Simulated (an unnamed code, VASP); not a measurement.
# PIr2: VASP beside the unnamed code, part 2 of 2

Wanted: the spread between two codes on one cell, functional and k mesh.

VASP 6.6.1 and the unnamed code.

So far: The structure; the unnamed code: relaxation of cell and atoms, PBEsol, spin-orbit coupling.

The database entry behind the starting cell differs from later determinations by our own check (0.1 to 0.3 % short, probably kX units), so it need not match the best structure at ambient conditions.

## 3. VASP: relaxation of cell and atoms, PBEsol, spin-orbit coupling

Level of this step: PBEsol, spin-orbit coupling; plane waves and PAW (Ir, P) (VASP).

The same cell, functional, mesh and smearing now go to VASP, with its own data sets and cutoff.

Lines of VASP's logs that name or quote its potential files are left out.

Contents of INCAR:

```
SYSTEM = PIr2
PREC = Accurate
ENCUT = 450
EDIFF = 1E-06
NELM = 100
ISMEAR = 1
SIGMA = 0.1
LREAL = .FALSE.
ALGO = Normal
GGA = PS
LNONCOLLINEAR = .TRUE.
MAGMOM = 0 0 0 0 0 0 0 0 0
NBANDS = 34
GGA_COMPAT = .FALSE.
LASPH = .TRUE.
LSORBIT = .TRUE.
LMAXMIX = 4
LORBIT = 11
LWAVE = .FALSE.
LCHARG = .FALSE.
KPAR = 2
IBRION = 2
NSW = 50
ISIF = 3
EDIFFG = -0.01
```

Contents of POSCAR:

```
PIr2
1.0
    0.0000000000      2.7675000000      2.7675000000
    2.7675000000      0.0000000000      2.7675000000
    2.7675000000      2.7675000000      0.0000000000
Ir P
2 1
Direct
    0.7500000000      0.7500000000      0.7500000000
    0.2500000000      0.2500000000      0.2500000000
    0.0000000000      0.0000000000      0.0000000000
```

Contents of KPOINTS:

```
Automatic mesh
0
Gamma
8 8 8
0 0 0
```

The projector-augmented-wave data sets are Ir and P (PBE family, release 64).

Run with:

```
$ mpirun -np 2 vasp_ncl
```

Numbers of over 12 decimals in the logs are rounded to 6 here.

The program printed:

```text
[banner, memory and clock lines left out]
running    2 mpi-ranks, on    1 nodes
 distrk:  each k-point on    1 cores,    2 groups
 distr:  one band on    1 cores,    1 groups

 POSCAR found type information on POSCAR IrP
 POSCAR found :  2 types and       3 ions
|                                                                             |
|               ----> ADVICE to this user running VASP <----                  |
|                                                                             |
|     You enforced a specific xc type in the INCAR file but a different       |
|     [... a line on the potential file left out ...]
|     I HOPE YOU KNOW WHAT YOU ARE DOING!                                     |
|                                                                             |

 LDA part: xc-table for (Slater+PW92), standard interpolation
 POSCAR, INCAR and KPOINTS ok, starting setup
 FFT: planning ... GRIDC
 FFT: planning ... GRID_SOFT
 FFT: planning ... GRID
 WAVECAR not read
 entering main loop
       N       E                     dE             d eps       ncg     rms          rms(c)
DAV:   1     0.199564435327E+03    0.19956E+03   -0.90922E+03  1972   0.116E+03
DAV:   2    -0.154700938273E+02   -0.21503E+03   -0.19956E+03  1978   0.369E+02
DAV:   3    -0.280718796362E+02   -0.12602E+02   -0.11908E+02  2488   0.929E+01
DAV:   4    -0.285234391911E+02   -0.45156E+00   -0.44837E+00  2482   0.174E+01
DAV:   5    -0.285397875444E+02   -0.16348E-01   -0.16323E-01  2586   0.311E+00    0.279E+01
DAV:   6    -0.275134862521E+02    0.10263E+01   -0.26578E+00  2882   0.193E+01    0.124E+01
DAV:   7    -0.274163833215E+02    0.97103E-01   -0.12414E-01  2420   0.302E+00    0.708E+00
DAV:   8    -0.273918436547E+02    0.24540E-01   -0.13512E-02  2390   0.710E-01    0.268E+00
DAV:   9    -0.273859921903E+02    0.58515E-02   -0.39831E-03  2346   0.425E-01    0.455E-01
DAV:  10    -0.273859234794E+02    0.68711E-04   -0.88539E-04  2232   0.199E-01    0.166E-01
DAV:  11    -0.273858686838E+02    0.54796E-04   -0.13273E-04  2446   0.157E-01    0.319E-02
DAV:  12    -0.273858647113E+02    0.39725E-05   -0.24350E-05  2342   0.359E-02    0.160E-02
DAV:  13    -0.273858648433E+02   -0.13201E-06   -0.75273E-07  1914   0.762E-03
   1 F= -.27385865E+02 E0= -.27386546E+02  d E =-.273859E+02  mag=    -0.0000     0.0000    -0.0000
 curvature:   0.00 expect dE= 0.000E+00 dE for cont linesearch  0.000E+00
 trial: gam= 0.00000 g(F)=  0.152E-50 g(S)=  0.487E-02 ort = 0.000E+00 (trialstep = 0.100E+01)
 search vector abs. value=  0.487E-02
 bond charge predicted
       N       E                     dE             d eps       ncg     rms          rms(c)
DAV:   1    -0.274116340574E+02   -0.25769E-01   -0.86240E-01  2066   0.120E+01    0.167E+00
DAV:   2    -0.273835139679E+02    0.28120E-01   -0.72713E-02  2278   0.362E+00    0.112E+00
DAV:   3    -0.273819578285E+02    0.15561E-02   -0.39435E-03  2340   0.515E-01    0.540E-01
DAV:   4    -0.273814682669E+02    0.48956E-03   -0.55800E-04  2128   0.143E-01    0.186E-01
DAV:   5    -0.273813683653E+02    0.99902E-04   -0.33500E-04  2298   0.117E-01    0.586E-02
DAV:   6    -0.273813712070E+02   -0.28417E-05   -0.28780E-05  2324   0.431E-02    0.228E-02
DAV:   7    -0.273813713541E+02   -0.14711E-06   -0.73819E-06  2396   0.330E-02
   2 F= -.27381371E+02 E0= -.27382046E+02  d E =0.449349E-02  mag=     0.0000    -0.0000     0.0000
 trial-energy change:    0.004493  1 .order    0.004320   -0.004869    0.013508
 step:   0.2542(harm=  0.2649)  dis= 0.00000  next Energy=   -27.386481 (dE=-0.616E-03)
 bond charge predicted
       N       E                     dE             d eps       ncg     rms          rms(c)
DAV:   1    -0.274031065696E+02   -0.21735E-01   -0.48102E-01  2066   0.900E+00    0.131E+00
DAV:   2    -0.273876817418E+02    0.15425E-01   -0.38765E-02  2250   0.263E+00    0.780E-01
DAV:   3    -0.273867682570E+02    0.91348E-03   -0.22845E-03  2432   0.402E-01    0.389E-01
DAV:   4    -0.273865215655E+02    0.24669E-03   -0.27500E-04  2122   0.102E-01    0.117E-01
DAV:   5    -0.273864743995E+02    0.47166E-04   -0.16944E-04  2222   0.799E-02    0.403E-02
DAV:   6    -0.273864792813E+02   -0.48818E-05   -0.14916E-05  2426   0.330E-02    0.167E-02
DAV:   7    -0.273864805571E+02   -0.12757E-05   -0.49411E-06  2402   0.261E-02    0.618E-03
DAV:   8    -0.273864808017E+02   -0.24459E-06   -0.33712E-07  1204   0.708E-03
   3 F= -.27386481E+02 E0= -.27387161E+02  d E =-.615958E-03  mag=     0.0000    -0.0000    -0.0000
 curvature:  -0.13 expect dE=-0.273E-07 dE for cont linesearch -0.273E-07
 trial: gam=-0.00646 g(F)=  0.162E-48 g(S)=  0.206E-06 ort = 0.317E-04 (trialstep = 0.851E+00)
 search vector abs. value=  0.109E-09
 reached required accuracy - stopping structural energy minimisation
```

Hardware: 2 MPI ranks of AMD EPYC 9R14 (Zen 4), shared host.

OUTCAR, selected parts (step 3):

```text
ion  position               nearest neighbor table
   1  0.750  0.750  0.750-   3 2.40   3 2.40   3 2.40   3 2.40   2 2.77   2 2.77   2 2.77   2 2.77
                             2 2.77   2 2.77
   2  0.250  0.250  0.250-   3 2.40   3 2.40   3 2.40   3 2.40   1 2.77   1 2.77   1 2.77   1 2.77
                             1 2.77   1 2.77
   3  0.000  0.000  0.000-   1 2.40   1 2.40   1 2.40   1 2.40   2 2.40   2 2.40   2 2.40   2 2.40

  LATTYP: Found a face centered cubic cell.
 ALAT       =     5.5350000000

 Subroutine GETGRP returns: Found 48 space group operations
 (whereof 48 operations were pure point group operations)

The static configuration has the point symmetry O_h .

 Found     29 irreducible k-points:

   k-points           NKPTS =     29   k-points in BZ     NKDIM =     29   number of bands    NBANDS=     34

   dimension x,y,z NGX =    28 NGY =   28 NGZ =   28
   dimension x,y,z NGXF=    56 NGYF=   56 NGZF=   56

   ENCUT  =  450.0 eV  33.07 Ry    5.75 a.u.   6.77  6.77  6.77*2*pi/ulx,y,z

   NELECT =      23.0000    total number of electrons

 k-points in reciprocal lattice and weights: Automatic mesh
   0.00000000  0.00000000  0.00000000       0.002
   0.12500000  0.00000000  0.00000000       0.016
   0.25000000  0.00000000  0.00000000       0.016
   0.37500000  0.00000000  0.00000000       0.016
   0.50000000  0.00000000  0.00000000       0.008
   0.12500000  0.12500000  0.00000000       0.012
   0.25000000  0.12500000  0.00000000       0.047
   0.37500000  0.12500000  0.00000000       0.047
   0.50000000  0.12500000  0.00000000       0.047
[...]
-0.37500000  0.50000000  0.12500000       0.023
  -0.25000000  0.50000000  0.25000000       0.012

 average (electrostatic) potential at core
       1 -48.4465       2 -48.4465       3 -80.1437

 E-fermi :   9.7615

 k-point     1 :       0.0000    0.0000    0.0000
  band No.  band energies     occupation
    ...
     14       8.9963      1.00000
     15       8.9963      1.00000
     16       8.9963      1.00000
     17       9.6856      0.97873
     18       9.6856      0.97873
     19      10.1934     -0.00000
     20      10.1934     -0.00000
     21      11.2921     -0.00000
     22      11.2921     -0.00000
     23      11.2921     -0.00000
    ...

 k-point     2 :       0.1250    0.0000    0.0000
  band No.  band energies     occupation
    ...
     14       8.6394      1.00000
     15       8.7809      1.00000
     16       8.7809      1.00000
     17       9.2000      1.00000
     18       9.2000      1.00000
     19      10.4254     -0.00000
     20      10.4254     -0.00000
     21      10.6714     -0.00000
     22      10.6714     -0.00000
     23      10.7404     -0.00000
    ...

 k-point     3 :       0.2500    0.0000    0.0000
  band No.  band energies     occupation
    ...
     18       8.1820      1.00000
     19       9.2860      1.00000
     20       9.2860      1.00000
     21       9.4257      1.00001
     22       9.4257      1.00001
     23      10.3310     -0.00000
     24      10.3310     -0.00000
     25      11.9309      0.00000
     26      11.9309      0.00000
     27      13.9248      0.00000
    ...

  Total        0.0020660      0.0020660      0.0020660     -0.0000000     -0.0000000     -0.0000000
  in kB        0.0777784      0.0777784      0.0777784     -0.0000000     -0.0000000     -0.0000000
  external PRESSURE =       0.0777784 kB  Pullay stress =       0.0000000 kB

  energy-cutoff  :      450.00
  volume of cell :       42.56
      direct lattice vectors                 reciprocal lattice vectors
     0.000000000  2.771093798  2.771093798    -0.180434167  0.180434167  0.180434167
     2.771093798  0.000000000  2.771093798     0.180434167 -0.180434167  0.180434167
     2.771093798  2.771093798  0.000000000     0.180434167  0.180434167 -0.180434167

 POSITION                                       TOTAL-FORCE (eV/Angst)
 -----------------------------------------------------------------------------------
      4.15664      4.15664      4.15664         0.000000      0.000000      0.000000
      1.38555      1.38555      1.38555        -0.000000     -0.000000     -0.000000
      0.00000      0.00000      0.00000        -0.000000      0.000000      0.000000
 -----------------------------------------------------------------------------------
    total drift:                                0.000000     -0.000000     -0.000000

  FREE ENERGIE OF THE ION-ELECTRON SYSTEM (eV)
  ---------------------------------------------------
  free  energy   TOTEN  =       -27.3864808017 eV

  energy  without entropy=      -27.3885209893  energy(sigma->0) =      -27.38716086

 reached required accuracy - stopping structural energy minimisation

 Spin-Orbit-Coupling matrix elements
 Ion:    1  E_soc:     -0.6845942
 Ion:    2  E_soc:     -0.6845942
 Ion:    3  E_soc:     -0.0021022

 total charge
# of ion       s       p       d       tot
------------------------------------------
    1        0.631   0.715   7.252   8.597
    2        0.631   0.715   7.252   8.597
    3        0.947   1.393   0.000   2.340
--------------------------------------------------
tot          2.209   2.823  14.503  19.535

 magnetization (x)
# of ion       s       p       d       tot
------------------------------------------
    1       -0.000   0.000   0.000  -0.000
    2       -0.000   0.000   0.000  -0.000
    3        0.000  -0.000   0.000  -0.000
--------------------------------------------------
tot         -0.000   0.000   0.000  -0.000

 magnetization (y)
# of ion       s       p       d       tot
------------------------------------------
    1        0.000   0.000   0.000   0.000
    2        0.000   0.000   0.000   0.000
    3        0.000   0.000   0.000   0.000
--------------------------------------------------
tot          0.000   0.000   0.000   0.000

 magnetization (z)
# of ion       s       p       d       tot
------------------------------------------
    1       -0.000   0.000   0.000  -0.000
    2       -0.000   0.000   0.000  -0.000
    3        0.000   0.000   0.000   0.000
--------------------------------------------------
tot         -0.000   0.000   0.000  -0.000

[... 3 further parts left out ...]
```

CONTCAR:

```
PIr2
   1.00000000000000
     0.0000000000000000    2.7710937975347045    2.7710937975347045
     2.7710937975347045    0.0000000000000000    2.7710937975347045
     2.7710937975347045    2.7710937975347045    0.0000000000000000
  Ir              P
     2     1
Direct
     0.7500000000000000    0.7500000000000000    0.7500000000000000
     0.2500000000000000    0.2500000000000000    0.2500000000000000
     0.0000000000000000    0.0000000000000000    0.0000000000000000
```

This run has no spin polarisation. Its electron count is odd, so without a moment it is a metal by construction.

## 4. Side by side

Known differences besides the PAW data sets themselves: spin-orbit coupling enters by fully relativistic files in the unnamed code and inside the spheres in VASP; both relaxations stop at a tolerance, which leaves soft axes loose, and VASP keeps its plane-wave basis; the data sets hold 39 valence electrons in the unnamed code (fully relativistic PAW (standard-fr) files) and 23 in VASP; the cutoff is 420 eV in the unnamed code and 450 eV in VASP; the unnamed code makes its cores anew for this functional, VASP keeps those of its PBE data sets; the unnamed code adds a Pulay correction to the stress that steers its cell, VASP none. Total energies have different zeros and are not compared.

The two programs side by side:

```tsv
quantity	unnamed code	VASP	difference
volume (Å³)	42.36	42.56	-0.47 %
edge a after relaxation, in the typed setting (Å)	3.913	3.919	-0.16 %
```

The walks stopped with 0.00 GPa left in the unnamed code and 0.01 GPa in VASP; each walk ends within a tolerance, so the volume difference is uncertain by about these residues over the bulk modulus, most in soft cells.

## 5. Summary of results

| Item | Value |
| --- | --- |
| difference in volume (relaxation of cell and atoms, PBEsol, spin-orbit coupling) | -0.47 % |

The difference in volume is -0.47 % (relaxation of cell and atoms, PBEsol, spin-orbit coupling), within the 1.2 % picked in this series as the mark of a large difference, as far as the stopping tolerances let one tell. Differences of this kind measure data sets and numerical settings, not the functional's error against experiment.

[Lines on the potential files, build, host, timing and source positions are cut from VASP's logs without a mark.]

[Logs are printed without paths, hosts, clocks, repeated set-up lines and the standing remarks that a program may print on its own settings, such as how far it seeks lower states.]

[Hosts, paths, dates, database ids (printed as entryN), source tags and the programs' standing remarks are cut or masked in the printed files.]
